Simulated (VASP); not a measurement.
# Al15CdN16 (a cell with a defect) in VASP: a series of runs, part 2 of 3

VASP 6.6.1. Earlier steps stand in the parts before.

## (3) Single point, PBE

The input, INCAR:

```
SYSTEM = Al15CdN16
  ALGO = Normal
  EDIFF = 1E-6
  ENCUT = 520
  GGA = PE
  ISIF = 2
  ISMEAR = -1
  LASPH = .TRUE.
  LCHARG = .FALSE.
  LREAL = Auto
  LWAVE = .FALSE.
  NBANDS = 90
  NELECT = 136.0
  NELM = 80
  PREC = Accurate
  SIGMA = 0.01
```

The input, KPOINTS:

```
Automatic mesh
0
Gamma
  2 2 2
  0.5 0.5 0.5
```

The input, POSCAR:

```
Al15CdN16
1.0
    6.2595139128      0.0000000578      0.0000000000
   -3.1297570064      5.4208980350      0.0000000000
    0.0000000000      0.0000000000     10.0348065929
Al Cd N
15 1 16
Direct
    0.3355182113      0.1621615939      0.2444304888
    0.3343471824      0.1621384222      0.7534596487
    0.1636024066      0.3323923282      1.0001439504
    0.3390916439      0.6685247006      0.2444572899
    0.1660482158      0.8324239731      0.5020025635
    0.3367384014      0.6738507557      0.7549182463
    0.1617474123      0.8291543653      0.9997085713
    0.8269900161      0.1575764700      0.2452311114
    0.6673693482      0.3331644737      0.5023964258
    0.8230562263      0.1602880284      0.7551385250
    0.6652239513      0.3338694573      1.0003132863
    0.8343377301      0.6627954615      0.2498311131
    0.6709249883      0.8278019854      0.5039473130
    0.8325430387      0.6641010410      0.7514825160
    0.6667958981      0.8290763685      0.9998975744
    0.1601505708      0.3394452668      0.4969396857
    0.3478074521      0.1534030331      0.4318519098
    0.1664997638      0.3289423084      0.1920888652
    0.3287755018      0.1653179329      0.9425964056
    0.1639415363      0.3330472701      0.7136251929
    0.3610942566      0.7090925730      0.4326958122
    0.1668032374      0.8282211936      0.1878478586
    0.3316255031      0.6677697816      0.9430531674
    0.1672699124      0.8316465605      0.6908041394
    0.7888575178      0.1368778572      0.4331317337
    0.6693178173      0.3310535159      0.1881408306
    0.8279078749      0.1648754163      0.9437680309
    0.6655813815      0.3298461675      0.6910957442
    0.8353150488      0.6639867289      0.4406883136
    0.6704918860      0.8258600713      0.1869593141
    0.8305945190      0.6647453329      0.9392094270
    0.6671157723      0.8298324654      0.6927222438
```

Potentials or basis: VASP PAW PBE potentials, release 64 (Al, Cd, N).

Command:

```console
> cat potpaw_PBE.64/Al/POTCAR potpaw_PBE.64/Cd/POTCAR potpaw_PBE.64/N/POTCAR > POTCAR
> mpirun -np 1 vasp_std > vasp.out
```

OUTCAR:

```text
SYSTEM = Al15CdN16
   EDIFF = 1E-6
   ENCUT = 520
   GGA = PE
   ISIF = 2
   ISMEAR = -1
   LASPH = .TRUE.
   LREAL = Auto
   NELECT = 136.0
   NELM = 80
   PREC = Accurate

 ion  position               nearest neighbor table
   1  0.336  0.162  0.244-  17 1.88  18 1.89  26 1.90  22 1.90  11 3.03   7 3.05   3 3.07   8 3.09
                             4 3.10  12 3.13  12 3.13   5 3.14   9 3.15   4 3.16   8 3.17  16 3.17
   2  0.334  0.162  0.753-  20 1.89  19 1.90  24 1.90  28 1.90  11 3.06   7 3.06   6 3.06  10 3.06
                             3 3.09   5 3.09   9 3.10  14 3.13  14 3.13  10 3.19   6 3.20  16 3.20
   3  0.164  0.332  0.000-  19 1.89  27 1.91  23 1.91  18 1.93   4 3.05   8 3.06   1 3.07  10 3.07
                             6 3.08   2 3.09   7 3.12  11 3.12  15 3.13  15 3.13  11 3.14   7 3.14
   4  0.339  0.669  0.244-  22 1.89  30 1.89  21 1.90  18 1.91  15 3.03   3 3.05   8 3.06   7 3.06
                            16 3.10   1 3.10  12 3.12  12 3.14   1 3.16   5 3.16  13 3.17   8 3.20
   5  0.166  0.832  0.502-  21 1.87  17 1.88  24 1.89  29 1.90  16 3.07  13 3.08  14 3.09   2 3.09
                             6 3.10  12 3.10   9 3.12   9 3.14   1 3.14   4 3.16  13 3.17  16 3.19
   6  0.337  0.674  0.755-  24 1.89  23 1.89  20 1.89  32 1.90   7 3.04  15 3.04  10 3.04   2 3.06
                             3 3.08   5 3.10  13 3.10  14 3.13  14 3.13  16 3.16   2 3.20  10 3.22
   7  0.162  0.829  1.000-  23 1.88  22 1.89  31 1.90  19 1.91   6 3.04   1 3.05   2 3.06  14 3.06
                             4 3.06  12 3.07  15 3.10  11 3.10   3 3.12   3 3.14  11 3.16  15 3.16
   8  0.827  0.158  0.245-  26 1.88  30 1.89  25 1.90  18 1.92  15 3.04   4 3.06   3 3.06  11 3.07
                             1 3.09  16 3.11  12 3.12  12 3.14  13 3.15   9 3.16   1 3.17   4 3.20
   9  0.667  0.333  0.502-  25 1.87  17 1.88  28 1.89  29 1.90  16 3.07  14 3.08  13 3.09   2 3.10
[... 17 lines left out ...]
  19  0.329  0.165  0.943-   3 1.89   2 1.90   7 1.91  11 1.91
  20  0.164  0.333  0.714-   2 1.89   6 1.89  10 1.89  16 2.18
  21  0.361  0.709  0.433-  13 1.84   5 1.87   4 1.90  16 2.11
  22  0.167  0.828  0.188-   4 1.89   7 1.89   1 1.90  12 1.91
[... 8 lines left out ...]
  31  0.831  0.665  0.939-  15 1.88  14 1.88   7 1.90  11 1.90
  32  0.667  0.830  0.693-  14 1.89  13 1.89   6 1.90  10 1.90

  LATTYP: Found a hexagonal cell.
 ALAT       =     6.2595139128
 C/A-ratio  =     1.6031287306

  Lattice vectors:

 A1 = (   6.2595139128,   0.0000000578,   0.0000000000)
 A2 = (  -3.1297570064,   5.4208980350,   0.0000000000)
 A3 = (   0.0000000000,   0.0000000000,  10.0348065929)

Analysis of symmetry for initial positions (statically):
=====================================================================
 Subroutine PRICEL returns:
 Original cell was already a primitive cell.

 Routine SETGRP: Setting up the symmetry group for a
 hexagonal supercell.

 Subroutine GETGRP returns: Found  1 space group operations
 (whereof  1 operations were pure point group operations)
 out of a pool of 24 trial point group operations.

The static configuration has the point symmetry C_1 .

Analysis of symmetry for dynamics (positions and initial velocities):
=====================================================================
 Subroutine PRICEL returns:
 Original cell was already a primitive cell.

 Routine SETGRP: Setting up the symmetry group for a
 hexagonal supercell.

 Subroutine GETGRP returns: Found  1 space group operations
 (whereof  1 operations were pure point group operations)
 out of a pool of 24 trial point group operations.

The dynamic configuration has the point symmetry C_1 .

 Subroutine INISYM returns: Found  1 space group operations
 (whereof  1 operations are pure point group operations),
 and found     1 'primitive' translations

[... 125 lines left out ...]
   total plane-waves  NPLWV = 184320
   dimension x,y,z NGX =    48 NGY =   48 NGZ =   80
   dimension x,y,z NGXF=    96 NGYF=   96 NGZF=  160
   ions per type =              15   1  16
   NGX,Y,Z   is equivalent  to a cutoff of  12.75, 12.75, 13.25 a.u.
   NGXF,Y,Z  is equivalent  to a cutoff of  25.50, 25.50, 26.51 a.u.
 SYSTEM =  Al15CdN16
   PREC   = accura    normal or accurate (medium, high low for compatibility)
   ISTART =      0    job   : 0-new  1-cont  2-samecut
   ICHARG =      2    charge: 1-file 2-atom 10-const
   ISPIN  =      1    spin polarized calculation?
   LNONCOLLINEAR =      F non collinear calculations
   LSORBIT =      F    spin-orbit coupling
   LASPH  =      T    aspherical Exc in radial PAW
   ENCUT  =  520.0 eV  38.22 Ry    6.18 a.u.  11.64 11.64 18.66*2*pi/ulx,y,z
   NELM   =     80;   NELMIN=  2; NELMDL= -5     # of ELM steps
   EDIFF  = 0.1E-05   stopping-criterion for ELM
   LREAL  =      T    real-space projection
   EDIFFG = 0.1E-04   stopping-criterion for IOM
   NSW    =      0    number of steps for IOM
   IBRION =     -1    ionic relax: 0-MD 1-quasi-New 2-CG
   NFREE  =      0    steps in history (QN), initial steepest desc. (CG)
   ISIF   =      2    stress and relaxation
   ISYM   =      2    0-nonsym 1-usesym 2-fastsym
   POTIM  = 0.5000    time-step for ionic-motion
   TEBEG  =    0.0;   TEEND  =   0.0 temperature during run
   PSTRESS=    0.0 pullay stress
   NELECT =     136.0000    total number of electrons
   NUPDOWN=      -1.0000    fix difference up-down
   EMIN   =  10.00;   EMAX   =-10.00  energy-range for DOS
   EFERMI =   0.00;   METHOD = LEGACY
   ISMEAR =    -1;   SIGMA  =   0.01  broadening in eV -4-tet -1-fermi 0-gaus
   EFERMI_NEDOS =   21; number of points for ismear=-14 and -15
   IALGO  =     38    algorithm
   IMIX   =      4    mixing-type and parameters
     AMIX     =   0.40;   BMIX     =  1.00
     AMIX_MAG =   1.60;   BMIX_MAG =  1.00
  volume/ion in A,a.u.               =      10.64        71.81
  Fermi-wavevector in a.u.,A,eV,Ry     =   1.205630  2.278311 19.776675  1.453545
  Thomas-Fermi vector in A             =   2.341321
   LORBIT       =      0    0 simple, 1 ext, 2 COOP (PROOUT), +10 PAW based schemes
   GGA     = PE    functional components
   LHFCALC =     F    Hartree Fock is set to
   AEXX    =    0.0000 exact exchange contribution
   IVDW    =     0    specifies the selected vdW correction
   LEPSILON=     F    determine dielectric tensor
   LRPA    =     F    only Hartree local field effects (RPA)
 non-spin polarized calculation
  energy-cutoff  :      520.00
  volume of cell :      340.50
 maximum number of plane-waves:      9165
 NGX is ok and might be reduce to    48
   NGX = 23   NGY = 23   NGZ = 37

 number of electron     136.0000004 magnetization

 Free energy of the ion-electron system (eV)
  ---------------------------------------------------
  ext. energy  EPLUGINS =         0.00000000
  ---------------------------------------------------
  free energy    TOTEN  =      -234.83893628 eV

  energy without entropy =     -234.82653982  energy(sigma->0) =     -234.83273805

 E-fermi :   5.8209     XC(G=0): -10.9157

 val. band max:        5.8176087900   @ k =  -0.2500  -0.2500   0.2500
 cond. band min:       5.8215960502   @ k =   0.0000  -0.2500   0.2500
 fundamental gap:      0.0039872602
 Fermi energy:         5.8208854136

 k-point     1 :       0.2500    0.2500    0.2500
  band No.  band energies     occupation
      1      -8.7915      2.00000
      2      -8.4056      2.00000
      3      -8.1701      2.00000
      4      -8.0439      2.00000
      5      -7.8285      2.00000
      6      -7.7436      2.00000
[... 985 lines left out ...]
     79      12.1405      0.00000
     80      12.3238      0.00000
 [bands above 80 left out]

------------------------ aborting loop because EDIFF is reached ----------------------------------------

  FORCE on cell =-STRESS in cart. coord.  units (eV):
  Direction    XX          YY          ZZ          XY          YZ          ZX
  --------------------------------------------------------------------------------------
  -------------------------------------------------------------------------------------
  Total        2.0441880      1.4390241      2.9546004     -0.6991619     -0.1150108      0.2285709
  in kB        9.6185710      6.7710774     13.9023582     -3.2897846     -0.5411631      1.0755006
  external PRESSURE =      10.0973355 kB  Pullay stress =       0.0000000 kB

 VOLUME and BASIS-vectors are now :
 -----------------------------------------------------------------------------
  energy-cutoff  :      520.00
  volume of cell :      340.50
      direct lattice vectors                 reciprocal lattice vectors
     6.259513913  0.000000058  0.000000000     0.159756813  0.092235641  0.000000000
    -3.129757006  5.420898035  0.000000000    -0.000000002  0.184471279  0.000000000
     0.000000000  0.000000000 10.034806593     0.000000000  0.000000000  0.099653141

 POSITION                                       TOTAL-FORCE (eV/Angst)
 -----------------------------------------------------------------------------------
      1.59265      0.87906      2.45281         0.137849     -0.119108     -0.166695
      1.58540      0.87894      7.56082        -0.079094      0.067903     -0.010981
     -0.01624      1.80186      0.00144        -0.070621      0.001185     -0.225954
      0.03023      3.62400      2.45308        -0.065533      0.000782     -0.198651
     -1.56590      4.51249      5.03750        -0.044868      0.239126      0.013184
     -0.00117      3.65288      7.57546         0.052964     -0.264395     -0.055753
[... 24 lines left out ...]
      3.11863      3.60352      9.42478         0.175042     -0.096481      0.059045
      1.57865      4.49844      6.95133        -0.153291      0.103149     -0.089449
 -----------------------------------------------------------------------------------
    total drift:                                0.006538     -0.005259      0.013647

  FREE ENERGIE OF THE ION-ELECTRON SYSTEM (eV)
  ---------------------------------------------------
  free  energy   TOTEN  =      -234.8389362849 eV

  energy  without entropy=     -234.8265398228  energy(sigma->0) =     -234.83273805
```

It took 23 min on 1 thread of Intel Xeon 8259CL, shared host; peak memory 0.57 GiB.

Results:

| Quantity | Value |
| --- | --- |
| Free energy | -234.8389 eV |
| Largest force | 0.582 eV/Å |

Forces in eV/Å, atoms in the order of the input:
```
Al   0.138 -0.119 -0.167
Al  -0.079  0.068 -0.011
Al  -0.071  0.001 -0.226
Al  -0.066  0.001 -0.199
Al  -0.045  0.239  0.013
Al   0.053 -0.264 -0.056
Al  -0.112  0.169 -0.068
Al   0.056  0.015 -0.297
Al  -0.241 -0.045  0.026
Al   0.263  0.079 -0.004
Al  -0.125  0.001 -0.159
Al   0.224 -0.072 -0.273
Al   0.244 -0.203  0.368
Al   0.150 -0.073 -0.037
Al  -0.124  0.113 -0.204
Cd   0.276 -0.219  0.242
N    0.331 -0.297  0.107
N   -0.198  0.150  0.179
N    0.274 -0.083  0.184
N    0.011 -0.030  0.291
N   -0.449  0.003 -0.311
N   -0.197  0.034  0.167
N    0.183 -0.101  0.185
N   -0.144  0.078  0.017
N   -0.182  0.467 -0.296
N   -0.171  0.109  0.154
N    0.175 -0.132  0.097
N   -0.162  0.074  0.004
N    0.138 -0.090  0.110
N   -0.171  0.120  0.193
N    0.175 -0.096  0.059
N   -0.153  0.103 -0.089
```

Caveat: the k points lie up to 0.58 Å⁻¹ apart; the cell carries a net charge on a neutralising background, which shifts energy and pressure; the cell is charged against a uniform background, so pressure and absolute levels hang on convention.

[end of part 2 of 3]
